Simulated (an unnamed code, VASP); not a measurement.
# Cross-check of MoP between VASP and the unnamed code, part 2 of 2

One calculation is typed for both programs; each brings its own data sets. How far apart do they land? The structure shown comes from an earlier run, which isn't shown and may have moved the atoms alone.

VASP 6.6.1 and the unnamed code.

So far: The structure; the unnamed code: elastic constants, PBEsol.

**3. VASP: elastic constants, PBEsol**

Level of this step: PBEsol; plane waves and PAW (Mo_sv, P) (VASP).

The same cell, functional, mesh and smearing now go to VASP, with its own data sets.

Lines of VASP's logs that name or quote its potential files are left out.

Contents of INCAR:

```
SYSTEM = MoP
PREC = Accurate
ENCUT = 500
EDIFF = 1E-08
NELM = 120
ISMEAR = 1
SIGMA = 0.25
LREAL = .FALSE.
ALGO = Normal
GGA = PS
NBANDS = 15
LASPH = .TRUE.
LORBIT = 11
LWAVE = .FALSE.
LCHARG = .FALSE.
ISIF = 3
IBRION = 6
NFREE = 2
POTIM = 0.015
NSW = 1
GGA_COMPAT = .FALSE.
KPAR = 2
```

Contents of POSCAR:

```
MoP
1.0
    3.2060836643      0.0000000000      0.0000000000
   -1.6030418322      2.7765499000      0.0000000000
    0.0000000000      0.0000000000      3.1738427313
Mo P
1 1
Direct
    0.0000000000      0.0000000000      0.0000000000
    0.3333333333      0.6666666667      0.5000000000
```

Contents of KPOINTS:

```
Automatic mesh
0
Gamma
27 27 24
0 0 0
```

Potentials, in the order of the species: Mo_sv and P (PBE family, release 64).

Command:

```
$ mpirun -np 2 vasp_std
```

Numbers of over 12 decimals in the logs are rounded to 6 here.

Log:

```text
[banner, memory and clock lines left out]
running    2 mpi-ranks, on    1 nodes
 distrk:  each k-point on    1 cores,    2 groups
 distr:  one band on    1 cores,    1 groups

 POSCAR found type information on POSCAR MoP
 POSCAR found :  2 types and       2 ions
|                                                                             |
|               ----> ADVICE to this user running VASP <----                  |
|                                                                             |
|     You enforced a specific xc type in the INCAR file but a different       |
|     [... a line on the potential file left out ...]
|     I HOPE YOU KNOW WHAT YOU ARE DOING!                                     |
|                                                                             |

 LDA part: xc-table for (Slater+PW92), standard interpolation
 POSCAR, INCAR and KPOINTS ok, starting setup
 FFT: planning ... GRIDC
 FFT: planning ... GRID_SOFT
 FFT: planning ... GRID
 WAVECAR not read
 entering main loop
       N       E                     dE             d eps       ncg     rms          rms(c)
DAV:   1     0.113858067471E+03    0.11386E+03   -0.98112E+03 29346   0.117E+03
DAV:   2    -0.177325647466E+02   -0.13159E+03   -0.12855E+03 36103   0.322E+02
DAV:   3    -0.200914169911E+02   -0.23589E+01   -0.23413E+01 35410   0.415E+01
DAV:   4    -0.201022093192E+02   -0.10792E-01   -0.10791E-01 35900   0.321E+00
DAV:   5    -0.201022980335E+02   -0.88714E-04   -0.88711E-04 35865   0.275E-01    0.235E+01
DAV:   6    -0.191113193149E+02    0.99098E+00   -0.41158E+00 32148   0.173E+01    0.554E+00
DAV:   7    -0.190666710150E+02    0.44648E-01   -0.18646E-01 30111   0.376E+00    0.412E+00
DAV:   8    -0.190517945200E+02    0.14876E-01   -0.32473E-02 37685   0.138E+00    0.307E-01
DAV:   9    -0.190516781777E+02    0.11634E-03   -0.62280E-04 32120   0.237E-01    0.193E-01
DAV:  10    -0.190516515237E+02    0.26654E-04   -0.21394E-04 36481   0.144E-01    0.297E-02
DAV:  11    -0.190516503372E+02    0.11865E-05   -0.14140E-05 32246   0.361E-02    0.175E-02
DAV:  12    -0.190516502160E+02    0.12123E-06   -0.52893E-07 36432   0.590E-03    0.231E-03
DAV:  13    -0.190516501114E+02    0.10459E-06   -0.20939E-08 31411   0.128E-03    0.587E-04
DAV:  14    -0.190516500976E+02    0.13787E-07   -0.16922E-09 17754   0.340E-04    0.140E-04
DAV:  15    -0.190516501020E+02   -0.43819E-08   -0.43930E-10 15745   0.214E-04
   1 F= -.19051650E+02 E0= -.19051739E+02  d E =0.268165E-03
[... from here on, the cycles between the ionic steps are left out ...]
   2 F= -.19045054E+02 E0= -.19045114E+02  d E =0.179041E-03
  13 F= -.19048011E+02 E0= -.19048100E+02  d E =0.266778E-03
  14 F= -.19050018E+02 E0= -.19050106E+02  d E =0.265497E-03
  15 F= -.19050018E+02 E0= -.19050106E+02  d E =0.265498E-03
  16 F= -.19050012E+02 E0= -.19050100E+02  d E =0.264837E-03
  17 F= -.19050012E+02 E0= -.19050100E+02  d E =0.264837E-03
  18 F= -.19050016E+02 E0= -.19050105E+02  d E =0.265495E-03
  19 F= -.19050016E+02 E0= -.19050105E+02  d E =0.265496E-03
  20 F= -.19050012E+02 E0= -.19050100E+02  d E =0.264835E-03
 Finite differences progress:
  Degree of freedom:  10/ 10
  Displacement:        1/  2
  Total:              19/ 20
 bond charge predicted
       N       E                     dE             d eps       ncg     rms          rms(c)
DAV:   1    -0.190503067412E+02   -0.29500E-03   -0.27269E-01 51739   0.226E+00    0.217E-01
DAV:   2    -0.190501611766E+02    0.14556E-03   -0.77296E-03 58578   0.592E-01    0.728E-02
DAV:   3    -0.190500113782E+02    0.14980E-03   -0.49655E-04 57074   0.158E-01    0.251E-02
DAV:   4    -0.190500128257E+02   -0.14475E-05   -0.43082E-05 60216   0.518E-02    0.164E-02
DAV:   5    -0.190500118481E+02    0.97757E-06   -0.14459E-06 58886   0.147E-02    0.273E-03
DAV:   6    -0.190500117463E+02    0.10186E-06   -0.33378E-07 60216   0.433E-03    0.143E-03
DAV:   7    -0.190500117464E+02   -0.12142E-09   -0.43200E-08 52529   0.195E-03
  21 F= -.19050012E+02 E0= -.19050100E+02  d E =0.264833E-03
 Finite differences progress:
  Degree of freedom:  10/ 10
  Displacement:        2/  2
  Total:              20/ 20
```

Parts of OUTCAR (step 3):

```text
ion  position               nearest neighbor table
   1  0.000  0.000  0.000-   2 2.44   2 2.44   2 2.44   2 2.44   2 2.44   2 2.44
   2  0.333  0.667  0.500-   1 2.44   1 2.44   1 2.44   1 2.44   1 2.44   1 2.44

  LATTYP: Found a hexagonal cell.
 ALAT       =     3.2060836643
 C/A-ratio  =     0.9899438267

 Subroutine GETGRP returns: Found 12 space group operations
 (whereof 12 operations were pure point group operations)

The static configuration has the point symmetry D_3h.

 Found    975 irreducible k-points:

   k-points           NKPTS =    975   k-points in BZ     NKDIM =    975   number of bands    NBANDS=     15

   dimension x,y,z NGX =    24 NGY =   24 NGZ =   24
   dimension x,y,z NGXF=    48 NGYF=   48 NGZF=   48

   ENCUT  =  500.0 eV  36.75 Ry    6.06 a.u.   5.85  5.85  5.79*2*pi/ulx,y,z

   NELECT =      19.0000    total number of electrons

 k-points in reciprocal lattice and weights: Automatic mesh
   0.00000000  0.00000000  0.00000000       0.000
   0.03703704  0.00000000  0.00000000       0.000
   0.07407407  0.00000000  0.00000000       0.000
   0.11111111  0.00000000  0.00000000       0.000
   0.14814815  0.00000000  0.00000000       0.000
   0.18518519  0.00000000  0.00000000       0.000
   0.22222222  0.00000000  0.00000000       0.000
   0.25925926  0.00000000  0.00000000       0.000
   0.29629630  0.00000000  0.00000000       0.000
[...]
0.33333333  0.29629630  0.50000000       0.001
   0.33333333  0.33333333  0.50000000       0.000

 average (electrostatic) potential at core
       1 -69.5188       2 -77.0314

 E-fermi :  12.0556

 k-point     1 :       0.0000    0.0000    0.0000
  band No.  band energies     occupation
    ...
      5      -1.9651      2.00000
      6       7.7463      2.00000
      7       8.7017      2.00000
      8       8.7017      2.00000
      9      11.3929      2.00115
     10      12.3593     -0.07088
     11      12.3593     -0.07088
     12      16.2936     -0.00000
     13      16.2936     -0.00000
     14      17.6291      0.00000
    ...

 k-point     2 :       0.0370    0.0000    0.0000
  band No.  band energies     occupation
    ...
      5      -1.9390      2.00000
      6       7.7402      2.00000
      7       8.6696      2.00000
      8       8.7244      2.00000
      9      11.1854      2.00001
     10      12.3484     -0.06996
     11      12.5867     -0.01048
     12      16.1694     -0.00000
     13      16.2383     -0.00000
     14      17.7282      0.00000
    ...

 k-point     3 :       0.0741    0.0000    0.0000
  band No.  band energies     occupation
    ...
      5      -1.8613      2.00000
      6       7.7067      2.00000
      7       8.5941      2.00000
      8       8.7919      2.00000
      9      10.7965      2.00000
     10      12.3166     -0.05819
     11      13.0345     -0.00000
     12      15.8428     -0.00000
     13      16.0848     -0.00000
     14      17.9986      0.00000
    ...

  Total        0.0646619      0.0646619      0.0754650     -0.0000000     -0.0000000     -0.0000000
  in kB        3.6668537      3.6668537      4.2794739     -0.0000000     -0.0000000     -0.0000000
  external PRESSURE =       3.8710604 kB  Pullay stress =       0.0000000 kB

  energy-cutoff  :      500.00
  volume of cell :       28.25
      direct lattice vectors                 reciprocal lattice vectors
     3.206083664  0.000000000  0.000000000     0.311907020  0.180079602  0.000000000
    -1.603041832  2.776549900  0.000000000     0.000000000  0.360159203  0.000000000
     0.000000000  0.000000000  3.173842731     0.000000000  0.000000000  0.315075473

 POSITION                                       TOTAL-FORCE (eV/Angst)
 -----------------------------------------------------------------------------------
      0.00000      0.00000      0.00000         0.000000      0.000000     -0.218388
     -0.00000      1.85103      1.57192        -0.000000     -0.000000      0.218388
 -----------------------------------------------------------------------------------
    total drift:                               -0.000000     -0.000000      0.000096

  FREE ENERGIE OF THE ION-ELECTRON SYSTEM (eV)
  ---------------------------------------------------
  free  energy   TOTEN  =       -19.0500117464 eV

  energy  without entropy=      -19.0502765799  energy(sigma->0) =      -19.05010002

  SYMMETRIZED ELASTIC MODULI (kBar)
 Direction    XX          YY          ZZ          XY          YZ          ZX
 --------------------------------------------------------------------------------
 XX        3907.2920   1090.6572   1672.3021     -0.0000      0.0000      0.0000
 YY        1090.6572   3907.2920   1672.3021     -0.0000      0.0000     -0.0000
 ZZ        1672.3021   1672.3021   5187.8151     -0.0000      0.0000      0.0000
 XY          -0.0000     -0.0000     -0.0000   1408.3174      0.0000      0.0000
 YZ           0.0000      0.0000      0.0000      0.0000   1841.5427     -0.0000
 ZX           0.0000     -0.0000      0.0000      0.0000     -0.0000   1841.5425
 --------------------------------------------------------------------------------

 Eigenvectors and eigenvalues of the dynamical matrix
 ----------------------------------------------------

   1 f  =   12.329789 THz    77.470351 2PiTHz  411.277499 cm-1    50.991888 meV
             X         Y         Z           dx          dy          dz
      0.000000  0.000000  0.000000    -0.172231    0.462964   -0.000000
     -0.000000  1.851033  1.586921     0.303165   -0.814919   -0.000000

   2 f  =   12.329789 THz    77.470351 2PiTHz  411.277499 cm-1    50.991888 meV
             X         Y         Z           dx          dy          dz
      0.000000  0.000000  0.000000    -0.462964   -0.172231    0.000000
     -0.000000  1.851033  1.586921     0.814919    0.303165    0.000000

   3 f  =   12.328600 THz    77.462879 2PiTHz  411.237834 cm-1    50.986970 meV
             X         Y         Z           dx          dy          dz
      0.000000  0.000000  0.000000     0.000000   -0.000000   -0.494034
     -0.000000  1.851033  1.586921     0.000000   -0.000000    0.869443

   4 f/i=    0.000206 THz     0.001292 2PiTHz    0.006860 cm-1     0.000851 meV
             X         Y         Z           dx          dy          dz
      0.000000  0.000000  0.000000     0.000000   -0.000000   -0.869443
     -0.000000  1.851033  1.586921     0.000000   -0.000000   -0.494034

   5 f/i=    0.000807 THz     0.005068 2PiTHz    0.026906 cm-1     0.003336 meV
             X         Y         Z           dx          dy          dz
      0.000000  0.000000  0.000000     0.855500   -0.155309    0.000000
     -0.000000  1.851033  1.586921     0.486018   -0.088232    0.000000

   6 f/i=    0.000807 THz     0.005068 2PiTHz    0.026906 cm-1     0.003336 meV
             X         Y         Z           dx          dy          dz
      0.000000  0.000000  0.000000    -0.155309   -0.855500    0.000000
     -0.000000  1.851033  1.586921    -0.088232   -0.486018    0.000000

 ELASTIC MODULI CONTR FROM IONIC RELAXATION (kBar)
 Direction    XX          YY          ZZ          XY          YZ          ZX
 --------------------------------------------------------------------------------
 XX        -243.3013    243.3013     -0.0000      0.0000     -0.0000     -0.0000
 YY         243.3013   -243.3013      0.0000      0.0000      0.0000      0.0000
 ZZ          -0.0000      0.0000     -0.0000      0.0000     -0.0000      0.0000
 XY           0.0000      0.0000      0.0000   -243.3013     -0.0000     -0.0000
 YZ          -0.0000      0.0000     -0.0000     -0.0000     -0.0000      0.0000
 ZX          -0.0000      0.0000      0.0000     -0.0000      0.0000     -0.0000
 --------------------------------------------------------------------------------

 TOTAL ELASTIC MODULI (kBar)
 Direction    XX          YY          ZZ          XY          YZ          ZX
 --------------------------------------------------------------------------------
 XX        3663.9907   1333.9585   1672.3021     -0.0000     -0.0000     -0.0000
 YY        1333.9585   3663.9907   1672.3021     -0.0000      0.0000     -0.0000
 ZZ        1672.3021   1672.3021   5187.8151     -0.0000      0.0000      0.0000
 XY          -0.0000     -0.0000     -0.0000   1165.0161     -0.0000      0.0000
 YZ          -0.0000      0.0000      0.0000      0.0000   1841.5427     -0.0000
 ZX          -0.0000     -0.0000      0.0000     -0.0000     -0.0000   1841.5425
 --------------------------------------------------------------------------------

 total charge
# of ion       s       p       d       tot
------------------------------------------
    1        2.279   6.200   4.164  12.644
    2        1.010   1.513   0.000   2.523
--------------------------------------------------
tot          3.290   7.713   4.164  15.167

[... 3 further parts left out ...]
```

This run has no spin polarisation. Its electron count is odd, so without a moment it is a metal by construction. The last energy, forces, stress and levels in OUTCAR belong to the last displaced cell, not to the cell of POSCAR. The PAW data sets were made with PBE, which is usual practice but a small mismatch for other functionals.

Levels, forces or a CONTCAR printed for this step are those of its last displaced cell, not of the structure at rest.

**4. Comparison**

Known differences besides the potentials themselves: the cutoff is 420 eV in the unnamed code and 500 eV in VASP; the unnamed code makes its cores anew for this functional, VASP keeps those of its PBE data sets; VASP takes each elastic constant from one size of strain, the unnamed code from those that its log lists. Total energies have different zeros and are not compared.

Both answers:

```tsv
quantity	unnamed code	VASP	difference
C11 (GPa)	365.9	366.4	-0.15 %
C22 (GPa)	365.9	366.4	-0.15 %
C33 (GPa)	518.1	518.8	-0.14 %
C12 (GPa)	132.8	133.4	-0.44 %
C13 (GPa)	166.6	167.2	-0.40 %
C23 (GPa)	166.6	167.2	-0.40 %
C44 (GPa)	183.9	184.2	-0.11 %
C55 (GPa)	183.9	184.2	-0.11 %
C66 (GPa)	116.5	116.5	+0.02 %
```

**5. What came out**

| Quantity | Value |
| --- | --- |
| difference in C12 (elastic constants, PBEsol) | -0.44 % |

In words: The difference in C12 is -0.44 % (elastic constants, PBEsol), within the 5 % picked in this series as the mark of a large difference. Such differences can come from data sets, numerical settings and the points named under the comparisons, not from the functional's error against experiment.

[Lines on the potential files, build, host, timing and source positions are cut from VASP's logs without a mark.]

[Logs are printed without paths, hosts, clocks, repeated set-up lines and the standing remarks that a program may print on its own settings, such as how far it seeks lower states.]

[Hosts, paths, dates, database ids (printed as entryN), source tags and the programs' standing remarks are cut or masked in the printed files.]

[VASP runs that did not converge can be left out without a line of their own.]
